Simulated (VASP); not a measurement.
# BaAlGe (P1) in VASP: further runs, part 3 of 3

VASP 6.6.1. The steps go on from the part before.

## Step 6: Single point, PBEsol

INCAR

```
SYSTEM = BaAlGe
PREC = Accurate
ENCUT = 520
EDIFF = 1E-6
ISMEAR = 0
SIGMA = 0.1
LREAL = .False.
LASPH = .True.
NELM = 80
ALGO = Fast
ISIF = 2
LWAVE = .False.
LCHARG = .False.
GGA = PS
NBANDS = 20
```

KPOINTS

```
regular mesh
0
Gamma
  6 6 4
  0 0 0
```

POSCAR

```
BaAlGe
1.0
    4.3565624380     -0.0087235765      0.0086088914
   -2.1858360579      3.7681217009     -0.0434794471
    0.0103398215     -0.0543305631      5.1905193609
Ba Al Ge
1 1 1
Direct
    0.0194266372      0.0276933527     -0.0149817307
    0.6898229246      0.3379382973      0.5152002809
    0.3574131938      0.6960104617      0.5441350097
```

Potentials or basis: VASP PAW PBE potentials, release 64 (Ba_sv, Al, Ge_d).

Run with:

```console
> cat potpaw_PBE.64/Ba_sv/POTCAR potpaw_PBE.64/Al/POTCAR potpaw_PBE.64/Ge_d/POTCAR > POTCAR
> mpirun -np 1 vasp_std > vasp.out
```

OUTCAR:

```text
SYSTEM = BaAlGe
   PREC = Accurate
   ENCUT = 520
   EDIFF = 1E-6
   ISMEAR = 0
   LREAL = .False.
   LASPH = .True.
   NELM = 80
   ISIF = 2
   GGA = PS

 ion  position               nearest neighbor table
   1  0.019  0.028  0.985-   3 3.37   3 3.39   3 3.44   2 3.46   2 3.52   2 3.53   2 3.64   2 3.72
                             3 3.80   2 3.82
   2  0.690  0.338  0.515-   3 2.42   3 2.52   3 2.61   1 3.46   1 3.52   1 3.53   1 3.64   1 3.72
                             1 3.82
   3  0.357  0.696  0.544-   2 2.42   2 2.52   2 2.61   1 3.37   1 3.39   1 3.44   1 3.80

  LATTYP: Found a triclinic cell.
 ALAT       =     4.3564332759
 B/A-ratio  =     0.9965118821
 C/A-ratio  =     1.1915284061
 COS(alpha) =     0.0160997883
 COS(beta)  =     0.0200326153
 COS(gamma) =     0.4982222169

  Lattice vectors:

 A1 = (  -2.1858360579,   3.7681217009,  -0.0434794471)
 A2 = (   2.1707263801,   3.7593981244,  -0.0348705557)
 A3 = (  -0.0103398215,   0.0543305631,  -5.1905193609)

Analysis of symmetry for initial positions (statically):
=====================================================================
 Subroutine PRICEL returns:
 Original cell was already a primitive cell.

 Routine SETGRP: Setting up the symmetry group for a
 triclinic supercell.

 Subroutine GETGRP returns: Found  1 space group operations
 (whereof  1 operations were pure point group operations)
 out of a pool of  2 trial point group operations.

The static configuration has the point symmetry C_1 .

Analysis of symmetry for dynamics (positions and initial velocities):
=====================================================================
 Subroutine PRICEL returns:
 Original cell was already a primitive cell.

 Routine SETGRP: Setting up the symmetry group for a
 triclinic supercell.

 Subroutine GETGRP returns: Found  1 space group operations
 (whereof  1 operations were pure point group operations)
 out of a pool of  2 trial point group operations.

The dynamic configuration has the point symmetry C_1 .

 Subroutine INISYM returns: Found  1 space group operations
 (whereof  1 operations are pure point group operations),
 and found     1 'primitive' translations

----------------------------------------------------------------------------------------

                                     Primitive cell

  volume of cell :      85.0993

  direct lattice vectors                    reciprocal lattice vectors
     4.356562438 -0.008723576  0.008608891     0.229803875  0.133316916  0.000937681
    -2.185836058  3.768121701 -0.043479447     0.000526587  0.265721757  0.002780332
     0.010339822 -0.054330563  5.190519361    -0.000376737  0.002004756  0.192680683

  length of vectors
     4.356579678  4.356433276  5.190813998     0.265676683  0.265736824  0.192691480

  position of ions in fractional coordinates (direct lattice)
     0.019426637  0.027693353  0.985018269
     0.689822925  0.337938297  0.515200281
     0.357413194  0.696010462  0.544135010

  ion indices of the primitive-cell ions
   primitive index   ion index
                 1           1
                 2           2
                 3           3

----------------------------------------------------------------------------------------

 KPOINTS: regular mesh

Automatic generation of k-mesh.
 Grid dimensions read from file:
 generate k-points for:    6    6    4

 Generating k-lattice:

  Cartesian coordinates                     Fractional coordinates (reciprocal lattice)
     0.038300646  0.022219486  0.000156280     0.166666667 -0.000000000  0.000000000
     0.000087764  0.044286960  0.000463389    -0.000000000  0.166666667  0.000000000
    -0.000094184  0.000501189  0.048170171    -0.000000000  0.000000000  0.250000000

  Length of vectors
     0.044279447  0.044289471  0.048172870

  Shift w.r.t. Gamma in fractional coordinates (k-lattice)
     0.000000000  0.000000000  0.000000000

 Subroutine IBZKPT returns following result:
 ===========================================

 Found     76 irreducible k-points:

 Following reciprocal coordinates:
            Coordinates               Weight
  0.000000  0.000000  0.000000      1.000000
  0.166667  0.000000  0.000000      2.000000
  0.333333  0.000000  0.000000      2.000000
  0.500000  0.000000  0.000000      1.000000
  0.000000  0.166667  0.000000      2.000000
  0.166667  0.166667  0.000000      2.000000
[... 16 lines left out ...]
  0.333333 -0.000000  0.250000      2.000000
  0.500000 -0.000000  0.250000      2.000000
 [... further k-points ...]
   k-points           NKPTS =     76   k-points in BZ     NKDIM =     76   number of bands    NBANDS=     20
   number of dos      NEDOS =    301   number of ions     NIONS =      3
   total plane-waves  NPLWV =  40960
   dimension x,y,z NGX =    32 NGY =   32 NGZ =   40
   dimension x,y,z NGXF=    64 NGYF=   64 NGZF=   80
   ions per type =               1   1   1
   NGX,Y,Z   is equivalent  to a cutoff of  12.21, 12.21, 12.81 a.u.
   NGXF,Y,Z  is equivalent  to a cutoff of  24.42, 24.42, 25.62 a.u.
 SYSTEM =  BaAlGe
   PREC   = accura    normal or accurate (medium, high low for compatibility)
   ISTART =      0    job   : 0-new  1-cont  2-samecut
   ICHARG =      2    charge: 1-file 2-atom 10-const
   ISPIN  =      1    spin polarized calculation?
   LNONCOLLINEAR =      F non collinear calculations
   LSORBIT =      F    spin-orbit coupling
   LASPH  =      T    aspherical Exc in radial PAW
   ENCUT  =  520.0 eV  38.22 Ry    6.18 a.u.   8.10  8.10  9.65*2*pi/ulx,y,z
   NELM   =     80;   NELMIN=  2; NELMDL= -5     # of ELM steps
   EDIFF  = 0.1E-05   stopping-criterion for ELM
   LREAL  =      F    real-space projection
   EDIFFG = 0.1E-04   stopping-criterion for IOM
   NSW    =      0    number of steps for IOM
   IBRION =     -1    ionic relax: 0-MD 1-quasi-New 2-CG
   NFREE  =      0    steps in history (QN), initial steepest desc. (CG)
   ISIF   =      2    stress and relaxation
   ISYM   =      2    0-nonsym 1-usesym 2-fastsym
   POTIM  = 0.5000    time-step for ionic-motion
   TEBEG  =    0.0;   TEEND  =   0.0 temperature during run
   PSTRESS=    0.0 pullay stress
   NELECT =      27.0000    total number of electrons
   NUPDOWN=      -1.0000    fix difference up-down
   EMIN   =  10.00;   EMAX   =-10.00  energy-range for DOS
   EFERMI =   0.00;   METHOD = LEGACY
   ISMEAR =     0;   SIGMA  =   0.10  broadening in eV -4-tet -1-fermi 0-gaus
   EFERMI_NEDOS =   21; number of points for ismear=-14 and -15
   IALGO  =     68    algorithm
   IMIX   =      4    mixing-type and parameters
     AMIX     =   0.40;   BMIX     =  1.00
     AMIX_MAG =   1.60;   BMIX_MAG =  1.00
  volume/ion in A,a.u.               =      28.37       191.43
  Fermi-wavevector in a.u.,A,eV,Ry     =   1.116574  2.110019 16.962888  1.246737
  Thomas-Fermi vector in A             =   2.253189
   LORBIT       =      0    0 simple, 1 ext, 2 COOP (PROOUT), +10 PAW based schemes
   GGA     = PS    functional components
   LHFCALC =     F    Hartree Fock is set to
   AEXX    =    0.0000 exact exchange contribution
   IVDW    =     0    specifies the selected vdW correction
   LEPSILON=     F    determine dielectric tensor
   LRPA    =     F    only Hartree local field effects (RPA)
 non-spin polarized calculation
 RMM-DIIS sequential band-by-band and
 Gauss-broadening in eV      SIGMA  =   0.10
  energy-cutoff  :      520.00
  volume of cell :       85.10
 maximum number of plane-waves:      2305
   NGX = 17   NGY = 17   NGZ = 19

 number of electron      26.9999996 magnetization

 Free energy of the ion-electron system (eV)
  ---------------------------------------------------
  ext. energy  EPLUGINS =         0.00000000
  ---------------------------------------------------
  free energy    TOTEN  =       -12.50774001 eV

  energy without entropy =      -12.49838558  energy(sigma->0) =      -12.50306280

 E-fermi :   3.8979     XC(G=0):  -9.3672

 val. band max:        3.8917762902   @ k =  -0.3333  -0.0000   0.2500
 cond. band min:       3.9061171990   @ k =  -0.0000   0.3333   0.5000
 fundamental gap:      0.0143409088
 Fermi energy:         3.8979383395

 k-point     1 :       0.0000    0.0000    0.0000
  band No.  band energies     occupation
      1     -23.8445      2.00000
      2     -20.1575      2.00000
      3     -20.1532      2.00000
      4     -20.1338      2.00000
      5     -20.1283      2.00000
      6     -20.1256      2.00000
[... 12 lines left out ...]
     19       7.9081      0.00000
[... 513 lines left out ...]
      4     -20.1317      2.00000
      5     -20.1289      2.00000
      6     -20.1261      2.00000
[... 12 lines left out ...]
     19       9.3439      0.00000
     20       9.5434      0.00000

 [... further k-points ...]
[... 5 lines left out ...]
  --------------------------------------------------------------------------------------
  -------------------------------------------------------------------------------------
  Total       -0.5385133      0.4486582     -0.5046607      0.2417875      0.1863407      0.0509093
  in kB      -10.1386729      8.4469560     -9.5013247      4.5521707      3.5082652      0.9584767
  external PRESSURE =      -3.7310139 kB  Pullay stress =       0.0000000 kB

 VOLUME and BASIS-vectors are now :
 -----------------------------------------------------------------------------
  energy-cutoff  :      520.00
  volume of cell :       85.10
      direct lattice vectors                 reciprocal lattice vectors
     4.356562438 -0.008723576  0.008608891     0.229803875  0.133316916  0.000937681
    -2.185836058  3.768121701 -0.043479447     0.000526587  0.265721757  0.002780332
     0.010339822 -0.054330563  5.190519361    -0.000376737  0.002004756  0.192680683

 POSITION                                       TOTAL-FORCE (eV/Angst)
 -----------------------------------------------------------------------------------
      0.03429      0.05067      5.11172         0.104218     -0.042943      0.688006
      2.27191      1.23938      2.66540        -0.390905      0.813410     -0.350772
      0.04135      2.58997      2.79716         0.286687     -0.770467     -0.337234
 -----------------------------------------------------------------------------------
    total drift:                               -0.000083     -0.000796     -0.000104

  FREE ENERGIE OF THE ION-ELECTRON SYSTEM (eV)
  ---------------------------------------------------
  free  energy   TOTEN  =       -12.5077400106 eV

  energy  without entropy=      -12.4983855839  energy(sigma->0) =      -12.50306280
```

It took 2 min on 1 thread of Intel Xeon 6975P-C (Granite Rapids), shared host; peak memory 0.3 GiB.

What came out:

- Free energy: -12.5077 eV
- Pressure: -0.4 GPa
- Largest force: 0.968 eV/Å

Forces in eV/Å, atoms in the order of the input:
```
Ba   0.104 -0.043  0.688
Al  -0.391  0.813 -0.351
Ge   0.287 -0.770 -0.337
```

Caveat: the PAW data sets were made with another functional, which shifts forces and pressure a little; spin-orbit coupling is left out, which moves the levels of the heavy elements.

## Step 7: Overview

| k mesh | gap on the mesh (eV) | pressure (GPa) | largest force (eV/Å) |
| --- | --- | --- | --- |
| 1 × 1 × 1 | none | 11.0 | 2.02 |
| 2 × 2 × 2 | none | -1.5 | 0.69 |
| 4 × 4 × 2 | none | -0.3 | 0.94 |
| 4 × 4 × 4 | none | -0.3 | 0.96 |
| 6 × 6 × 4 | none | -0.4 | 0.97 |

Alike in all rows: task single point; level PBEsol; potentials or basis VASP PAW PBE potentials, release 64 (Ba_sv, Al, Ge_d); no spin polarisation; cell as given; cutoff (eV) 520; smearing gaussian 0.1 eV.

Caveats: some runs use coarse meshes; the PAW data sets were made with another functional, which shifts forces and pressure a little; spin-orbit coupling is left out, which moves the levels of the heavy elements.

Absolute energies hang on the potentials; compare differences alone.
